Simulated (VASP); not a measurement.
HgPd (Potarite), 2 atoms in the cell. Symmetry: P4/mmm, No. 123, tetragonal system. Conventional cell: a = 3.088 Å, b = 3.088 Å, c = 3.791 Å, α = 90.00°, β = 90.00°, γ = 90.00°. Hg (site symmetry 4/mmm) has 8 Pd at 2.89 Å and 4 Hg at 3.09 Å as nearest neighbours. Pd (site symmetry 4/mmm) has 8 Hg at 2.89 Å and 4 Pd at 3.09 Å as nearest neighbours. 

| Property | Result |
| --- | --- |
| Program | VASP 6.6.1 |
| Task | single point |
| Functional | PBE |
| Potentials or basis | VASP PAW PBE potentials, release 64 (Hg, Pd) |
| Cutoff | 520 eV |
| k mesh | 6 × 6 × 6 |
| Occupations | gaussian, width 0.1 eV |
| Spin | no spin polarisation |
| Dipole correction | no |
| Further INCAR settings | ALGO = Normal; EDIFF = 1e-07; NBANDS = 18 |

Potentials or basis: VASP PAW PBE potentials, release 64 (Hg, Pd).

Command:

```sh
$ cat potpaw_PBE.64/Hg/POTCAR potpaw_PBE.64/Pd/POTCAR > POTCAR
$ mpirun -np 1 vasp_std > vasp.out
```

Hardware: 1 thread of Intel(R) Xeon(R) 6975P-C (Granite Rapids), on a shared host.

Task: Estimate the wall time of this run.

Result: Wall time 7.6 s on 1 thread of Intel(R) Xeon(R) 6975P-C (Granite Rapids), with other jobs on the host, peak memory 0.16 GiB. Counts: scf iterations 14, k points 40.
